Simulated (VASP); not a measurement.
# La3In (Pm-3m) in VASP: further runs, part 3 of 4

VASP 6.6.1. The steps go on from the part before.

**4. Electric field gradients, PBEsol (32.55 Å³/atom)**

This run uses another cell than the first one, of 32.55 Å³/atom.

Input file INCAR:

```
PREC = Accurate ; ENCUT = 520
EDIFF = 1E-8 ; ISMEAR = -1
SIGMA = 0.05 ; LREAL = False
LASPH = True ; NELM = 80
ALGO = Normal ; ISIF = 2
LWAVE = False ; LCHARG = False
GGA = PS ; LEFG = True
NBANDS = 31
```

Input file KPOINTS:

```
Automatic mesh
0
Gamma
  7 7 7
```

Input file POSCAR:

```
La3In
1.0
    5.0683918462      0.0000000000      0.0000000000
    0.0000000000      5.0683918462      0.0000000000
    0.0000000000      0.0000000000      5.0683918462
La In
3 1
Direct
    0.0000000000      0.5000000000      0.5000000000
    0.5000000000      0.0000000000      0.5000000000
    0.5000000000      0.5000000000      0.0000000000
    0.0000000000      0.0000000000      0.0000000000
```

Potentials or basis: VASP PAW PBE potentials, release 64 (La, In_d).

Started as:

```bash
> cat potpaw_PBE.64/La/POTCAR potpaw_PBE.64/In_d/POTCAR > POTCAR
> mpirun -np 1 vasp_std > vasp.out
```

OUTCAR:

```text
PREC = Accurate
   ENCUT = 520
   EDIFF = 1E-8
   ISMEAR = -1
   LREAL = False
   LASPH = True
   NELM = 80
   ISIF = 2
   GGA = PS

 ion  position               nearest neighbor table
   1  0.000  0.500  0.500-   2 3.58   3 3.58   4 3.58   3 3.58   4 3.58   2 3.58   4 3.58   4 3.58
                             2 3.58   3 3.58   3 3.58   2 3.58
   2  0.500  0.000  0.500-   1 3.58   3 3.58   4 3.58   3 3.58   4 3.58   1 3.58   3 3.58   3 3.58
                             1 3.58   4 3.58   4 3.58   1 3.58
   3  0.500  0.500  0.000-   1 3.58   2 3.58   4 3.58   1 3.58   2 3.58   2 3.58   4 3.58   2 3.58
                             1 3.58   4 3.58   1 3.58   4 3.58
   4  0.000  0.000  0.000-   1 3.58   2 3.58   3 3.58   1 3.58   2 3.58   1 3.58   3 3.58   1 3.58
                             2 3.58   3 3.58   2 3.58   3 3.58

  LATTYP: Found a simple cubic cell.
 ALAT       =     5.0683918462

  Lattice vectors:

 A1 = (   5.0683918462,   0.0000000000,   0.0000000000)
 A2 = (   0.0000000000,   5.0683918462,   0.0000000000)
 A3 = (   0.0000000000,   0.0000000000,   5.0683918462)

Analysis of symmetry for initial positions (statically):
=====================================================================
 Subroutine PRICEL returns:
 Original cell was already a primitive cell.

 Routine SETGRP: Setting up the symmetry group for a
 simple cubic supercell.

 Subroutine GETGRP returns: Found 48 space group operations
 (whereof 48 operations were pure point group operations)
 out of a pool of 48 trial point group operations.

The static configuration has the point symmetry O_h .

Analysis of symmetry for dynamics (positions and initial velocities):
=====================================================================
 Subroutine PRICEL returns:
 Original cell was already a primitive cell.

 Routine SETGRP: Setting up the symmetry group for a
 simple cubic supercell.

 Subroutine GETGRP returns: Found 48 space group operations
 (whereof 48 operations were pure point group operations)
 out of a pool of 48 trial point group operations.

The dynamic configuration has the point symmetry O_h .

 Subroutine INISYM returns: Found 48 space group operations
 (whereof 48 operations are pure point group operations),
 and found     1 'primitive' translations

----------------------------------------------------------------------------------------

                                     Primitive cell

  volume of cell :     130.1999

  direct lattice vectors                    reciprocal lattice vectors
     5.068391846  0.000000000  0.000000000     0.197301241  0.000000000  0.000000000
     0.000000000  5.068391846  0.000000000     0.000000000  0.197301241  0.000000000
     0.000000000  0.000000000  5.068391846     0.000000000  0.000000000  0.197301241

  length of vectors
     5.068391846  5.068391846  5.068391846     0.197301241  0.197301241  0.197301241

  position of ions in fractional coordinates (direct lattice)
     0.000000000  0.500000000  0.500000000
     0.500000000  0.000000000  0.500000000
     0.500000000  0.500000000  0.000000000
     0.000000000  0.000000000  0.000000000

[... 88 lines left out ...]
   ISMEAR =    -1;   SIGMA  =   0.05  broadening in eV -4-tet -1-fermi 0-gaus
   EFERMI_NEDOS =   21; number of points for ismear=-14 and -15
   IALGO  =     38    algorithm
   IMIX   =      4    mixing-type and parameters
     AMIX     =   0.40;   BMIX     =  1.00
     AMIX_MAG =   1.60;   BMIX_MAG =  1.00
  volume/ion in A,a.u.               =      32.55       219.66
  Fermi-wavevector in a.u.,A,eV,Ry     =   1.157330  2.187037 18.223820  1.339413
  Thomas-Fermi vector in A             =   2.293942
   LORBIT       =      0    0 simple, 1 ext, 2 COOP (PROOUT), +10 PAW based schemes
   GGA     = PS    functional components
   LHFCALC =     F    Hartree Fock is set to
   AEXX    =    0.0000 exact exchange contribution
   IVDW    =     0    specifies the selected vdW correction
   LEPSILON=     F    determine dielectric tensor
   LRPA    =     F    only Hartree local field effects (RPA)
 non-spin polarized calculation
  energy-cutoff  :      520.00
  volume of cell :      130.20
 maximum number of plane-waves:      3531
 NGX is ok and might be reduce to    40
   NGX = 19   NGY = 19   NGZ = 19

 number of electron      45.9999998 magnetization

 Free energy of the ion-electron system (eV)
  ---------------------------------------------------
  ext. energy  EPLUGINS =         0.00000000
  ---------------------------------------------------
  free energy    TOTEN  =       -20.30233772 eV

  energy without entropy =      -20.25434393  energy(sigma->0) =      -20.27834082

 E-fermi :   8.0570     XC(G=0): -10.0511

 val. band max:        8.0563558692   @ k =   0.4286   0.4286   0.1429
 cond. band min:       8.0704716815   @ k =   0.4286   0.2857   0.2857
 fundamental gap:      0.0141158123
 Fermi energy:         8.0570400692

 k-point     1 :       0.0000    0.0000    0.0000
  band No.  band energies     occupation
      1     -24.7732      2.00000
      2     -24.4513      2.00000
      3     -24.4513      2.00000
      4      -9.0065      2.00000
      5      -9.0065      2.00000
      6      -9.0065      2.00000
[... 669 lines left out ...]
     30       9.7903      0.00000
     31       9.7966      0.00000

------------------------ aborting loop because EDIFF is reached ----------------------------------------

  FORCE on cell =-STRESS in cart. coord.  units (eV):
  Direction    XX          YY          ZZ          XY          YZ          ZX
  --------------------------------------------------------------------------------------
  -------------------------------------------------------------------------------------
  Total       -1.8837321     -1.8837321     -1.8837321      0.0000000     -0.0000000      0.0000000
  in kB      -23.1803062    -23.1803062    -23.1803062      0.0000000     -0.0000000      0.0000000
  external PRESSURE =     -23.1803062 kB  Pullay stress =       0.0000000 kB

 VOLUME and BASIS-vectors are now :
 -----------------------------------------------------------------------------
  energy-cutoff  :      520.00
  volume of cell :      130.20
      direct lattice vectors                 reciprocal lattice vectors
     5.068391846  0.000000000  0.000000000     0.197301241  0.000000000  0.000000000
     0.000000000  5.068391846  0.000000000     0.000000000  0.197301241  0.000000000
     0.000000000  0.000000000  5.068391846     0.000000000  0.000000000  0.197301241

 POSITION                                       TOTAL-FORCE (eV/Angst)
 -----------------------------------------------------------------------------------
      0.00000      2.53420      2.53420         0.000000      0.000000      0.000000
      2.53420      0.00000      2.53420         0.000000      0.000000      0.000000
      2.53420      2.53420      0.00000         0.000000      0.000000      0.000000
      0.00000      0.00000      0.00000         0.000000      0.000000      0.000000
 -----------------------------------------------------------------------------------
    total drift:                                0.000000     -0.000000     -0.000000

  FREE ENERGIE OF THE ION-ELECTRON SYSTEM (eV)
  ---------------------------------------------------
  free  energy   TOTEN  =       -20.3023377230 eV

  energy  without entropy=      -20.2543439269  energy(sigma->0) =      -20.27834082

 Electric field gradients (V/A^2)
---------------------------------------------------------------------
 ion       V_xx      V_yy      V_zz      V_xy      V_xz      V_yz
---------------------------------------------------------------------
   1     135.482   -67.741   -67.741     0.000     0.000     0.000
   2     -67.741   135.482   -67.741     0.000     0.000     0.000
   3     -67.741   -67.741   135.482    -0.000     0.000     0.000
   4       0.000     0.000    -0.000     0.000    -0.000     0.000
---------------------------------------------------------------------

 Electric field gradients after diagonalization (V/A^2)
 (convention: |V_zz| > |V_xx| > |V_yy|)
----------------------------------------------------------------------
 ion       V_xx      V_yy      V_zz     asymmetry (V_yy - V_xx)/ V_zz
----------------------------------------------------------------------
   1     -67.741   -67.741   135.482       0.000
   2     -67.741   -67.741   135.482       0.000
   3     -67.741   -67.741   135.482       0.000
   4       0.000    -0.000     0.000      -0.596
----------------------------------------------------------------------

           NMR quadrupolar parameters

 Cq : quadrupolar parameter    Cq=e*Q*V_zz/h
 eta: asymmetry parameters     (V_yy - V_xx)/ V_zz
 Q  : nuclear electric quadrupole moment in mb (millibarn)
----------------------------------------------------------------------
 ion       Cq(MHz)       eta       Q (mb)
----------------------------------------------------------------------
   1       0.328       0.000       1.000
   2       0.328       0.000       1.000
   3       0.328       0.000       1.000
   4       0.000      -0.596       1.000
----------------------------------------------------------------------
```

OSZICAR:

```text
N       E                     dE             d eps       ncg     rms          rms(c)
DAV:   1     0.578040412476E+03    0.57804E+03   -0.16522E+04  1240   0.213E+03
DAV:   2     0.113352361837E+03   -0.46469E+03   -0.45017E+03  1840   0.426E+02
DAV:   3    -0.226901486955E+01   -0.11562E+03   -0.11333E+03  1767   0.258E+02
[... 16 lines left out ...]
DAV:  20    -0.203023377042E+02   -0.11035E-06   -0.12296E-07  1848   0.218E-03    0.481E-05
DAV:  21    -0.203023377412E+02   -0.36991E-07   -0.34323E-08  1680   0.142E-03    0.264E-04
DAV:  22    -0.203023377079E+02    0.33222E-07   -0.91168E-09  1176   0.112E-03    0.140E-04
DAV:  23    -0.203023377346E+02   -0.26621E-07   -0.53722E-09  1056   0.921E-04    0.219E-04
DAV:  24    -0.203023377239E+02    0.10609E-07   -0.21747E-09  1040   0.869E-04    0.412E-05
DAV:  25    -0.203023377230E+02    0.96225E-09   -0.96859E-10  1040   0.403E-04
   1 F= -.20302338E+02 E0= -.20278341E+02  d E =-.479938E-01
```

stdout:

```text
POSCAR found type information on POSCAR LaIn
 POSCAR found :  2 types and       4 ions
 scaLAPACK will be used
 -----------------------------------------------------------------------------
|                                                                             |
|                                                                             |
|     You enforced a specific xc type in the INCAR file but a different       |
|     I HOPE YOU KNOW WHAT YOU ARE DOING!                                     |
|                                                                             |
 -----------------------------------------------------------------------------

 LDA part: xc-table for (Slater+PW92), standard interpolation
 POSCAR, INCAR and KPOINTS ok, starting setup
 FFT: planning ... GRIDC
 FFT: planning ... GRID_SOFT
 FFT: planning ... GRID
 WAVECAR not read
 entering main loop
ion   1

ion   2

ion   3

ion   4
```

Run time: 2.5 min. Hardware: 1 thread of Intel Xeon Platinum 8488C (Sapphire Rapids), shared host; peak memory 0.28 GiB.

Results:

- Free energy: -20.3023 eV
- Pressure: -2.3 GPa
- Band gap on the k mesh: zero (bands 23 and 24 overlap by 1.05 eV)
- Largest electric field gradient by atom: La +135.5; In +0.0 V/Å²

Electric field gradients, principal values (V/Å²):
| atom | least | middle | greatest (by size) |
| --- | --- | --- | --- |
| 1 La | -67.741 | -67.741 | 135.482 |
| 2 La | -67.741 | -67.741 | 135.482 |
| 3 La | -67.741 | -67.741 | 135.482 |
| 4 In | 0.000 | 0.000 | 0.000 |

Caveat: without QUAD_EFG the Cq values of the log hold for a quadrupole moment of 1 mb, not for the nuclei; the PAW data sets were made with another functional, which shifts forces and pressure a little; spin-orbit coupling is left out, which moves the levels of the heavy elements.

**5. Electric field gradients, PBEsol (33.54 Å³/atom)**

This run uses another cell than the first one, of 33.54 Å³/atom.

Input file INCAR:

```
ALGO     = Normal         # electronic algorithm
EDIFF    = 1E-8           # SCF threshold, eV
ENCUT    = 520            # plane-wave cutoff, eV
GGA      = PS             # functional
ISIF     = 2              # what is computed and relaxed
ISMEAR   = -1             # smearing method
LASPH    = True           # aspherical terms in the spheres
LCHARG   = False          # write CHGCAR
LEFG     = True         
LREAL    = False          # projectors in reciprocal space
LWAVE    = False          # write WAVECAR
NBANDS   = 31             # bands
NELM     = 80             # most SCF steps
PREC     = Accurate       # precision mode
SIGMA    = 0.05           # smearing width, eV
```

Input file KPOINTS:

```
k-points
0
Gamma
  7 7 7
```

Input file POSCAR:

```
La3In
1.0
    5.1190791272      0.0000000000      0.0000000000
    0.0000000000      5.1190791272      0.0000000000
    0.0000000000      0.0000000000      5.1190791272
La In
3 1
Direct
    0.0000000000      0.5000000000      0.5000000000
    0.5000000000      0.0000000000      0.5000000000
    0.5000000000      0.5000000000      0.0000000000
    0.0000000000      0.0000000000      0.0000000000
```

Potentials or basis: VASP PAW PBE potentials, release 64 (La, In_d).

Started as:

```bash
> cat potpaw_PBE.64/La/POTCAR potpaw_PBE.64/In_d/POTCAR > POTCAR
> mpirun -np 1 vasp_std > vasp.out
```

OUTCAR:

```text
EDIFF = 1E-8
   ENCUT = 520
   GGA = PS
   ISIF = 2
   ISMEAR = -1
   LASPH = True
   LREAL = False
   NELM = 80
   PREC = Accurate

 ion  position               nearest neighbor table
   1  0.000  0.500  0.500-   2 3.62   3 3.62   4 3.62   3 3.62   4 3.62   2 3.62   4 3.62   4 3.62
                             2 3.62   3 3.62   3 3.62   2 3.62
   2  0.500  0.000  0.500-   1 3.62   3 3.62   4 3.62   3 3.62   4 3.62   1 3.62   3 3.62   3 3.62
                             1 3.62   4 3.62   4 3.62   1 3.62
   3  0.500  0.500  0.000-   1 3.62   2 3.62   4 3.62   1 3.62   2 3.62   2 3.62   4 3.62   2 3.62
                             1 3.62   4 3.62   1 3.62   4 3.62
   4  0.000  0.000  0.000-   1 3.62   2 3.62   3 3.62   1 3.62   2 3.62   1 3.62   3 3.62   1 3.62
                             2 3.62   3 3.62   2 3.62   3 3.62

  LATTYP: Found a simple cubic cell.
 ALAT       =     5.1190791272

  Lattice vectors:

 A1 = (   5.1190791272,   0.0000000000,   0.0000000000)
 A2 = (   0.0000000000,   5.1190791272,   0.0000000000)
 A3 = (   0.0000000000,   0.0000000000,   5.1190791272)

Analysis of symmetry for initial positions (statically):
=====================================================================
 Subroutine PRICEL returns:
 Original cell was already a primitive cell.

[... 879 lines left out ...]
      0.00000      0.00000      0.00000         0.000000      0.000000      0.000000
 -----------------------------------------------------------------------------------
    total drift:                                0.000000     -0.000000     -0.000000

  FREE ENERGIE OF THE ION-ELECTRON SYSTEM (eV)
  ---------------------------------------------------
  free  energy   TOTEN  =       -20.2336386734 eV

  energy  without entropy=      -20.1858742256  energy(sigma->0) =      -20.20975645

 Electric field gradients (V/A^2)
---------------------------------------------------------------------
 ion       V_xx      V_yy      V_zz      V_xy      V_xz      V_yz
---------------------------------------------------------------------
   1     125.942   -62.971   -62.971    -0.000     0.000     0.000
   2     -62.971   125.942   -62.971     0.000     0.000    -0.000
   3     -62.971   -62.971   125.942     0.000     0.000     0.000
   4       0.000     0.000    -0.000     0.000     0.000     0.000
---------------------------------------------------------------------

 Electric field gradients after diagonalization (V/A^2)
 (convention: |V_zz| > |V_xx| > |V_yy|)
----------------------------------------------------------------------
 ion       V_xx      V_yy      V_zz     asymmetry (V_yy - V_xx)/ V_zz
----------------------------------------------------------------------
   1     -62.971   -62.971   125.942       0.000
   2     -62.971   -62.971   125.942       0.000
   3     -62.971   -62.971   125.942       0.000
   4      -0.000     0.000     0.000       1.430
----------------------------------------------------------------------

           NMR quadrupolar parameters

 Cq : quadrupolar parameter    Cq=e*Q*V_zz/h
 eta: asymmetry parameters     (V_yy - V_xx)/ V_zz
 Q  : nuclear electric quadrupole moment in mb (millibarn)
----------------------------------------------------------------------
 ion       Cq(MHz)       eta       Q (mb)
----------------------------------------------------------------------
   1       0.305       0.000       1.000
   2       0.305       0.000       1.000
   3       0.305       0.000       1.000
   4       0.000       1.430       1.000
----------------------------------------------------------------------
```

OSZICAR:

```text
N       E                     dE             d eps       ncg     rms          rms(c)
DAV:   1     0.573741616366E+03    0.57374E+03   -0.16516E+04  1240   0.210E+03
DAV:   2     0.108713995193E+03   -0.46503E+03   -0.45152E+03  1840   0.419E+02
[... 15 lines left out ...]
DAV:  18    -0.202336385599E+02   -0.34185E-06   -0.75738E-07  2168   0.690E-03    0.539E-04
DAV:  19    -0.202336384936E+02    0.66329E-07   -0.14418E-07  1888   0.294E-03    0.126E-03
DAV:  20    -0.202336386408E+02   -0.14714E-06   -0.21865E-07  1784   0.299E-03    0.143E-04
DAV:  21    -0.202336386576E+02   -0.16817E-07   -0.17206E-08  1408   0.138E-03    0.101E-04
DAV:  22    -0.202336386798E+02   -0.22258E-07   -0.40738E-09  1040   0.872E-04    0.761E-05
DAV:  23    -0.202336386734E+02    0.64547E-08   -0.20693E-09  1040   0.794E-04
   1 F= -.20233639E+02 E0= -.20209756E+02  d E =-.477644E-01
```

Run time: 2.6 min. Hardware: 1 thread of Intel Xeon Platinum 8488C (Sapphire Rapids), shared host; peak memory 0.29 GiB.

What came out:

| Item | Value |
| --- | --- |
| Free energy | -20.2336 eV |
| Pressure | -3.3 GPa |
| Band gap on the k mesh | zero (bands 23 and 24 overlap by 0.96 eV) |
| Largest electric field gradient by atom | La +125.9; In -0.0 V/Å² |

Electric field gradients, principal values (V/Å²):
| atom | least | middle | greatest (by size) |
| --- | --- | --- | --- |
| 1 La | -62.971 | -62.971 | 125.942 |
| 2 La | -62.971 | -62.971 | 125.942 |
| 3 La | -62.971 | -62.971 | 125.942 |
| 4 In | 0.000 | 0.000 | 0.000 |

Caveat: the cell stands under tension; without QUAD_EFG the Cq values of the log hold for a quadrupole moment of 1 mb, not for the nuclei; the PAW data sets were made with another functional, which shifts forces and pressure a little; spin-orbit coupling is left out, which moves the levels of the heavy elements.

(Continued in part 4 of 4.)

The gap in the log of VASP goes by the Fermi energy; the results here count the filled bands.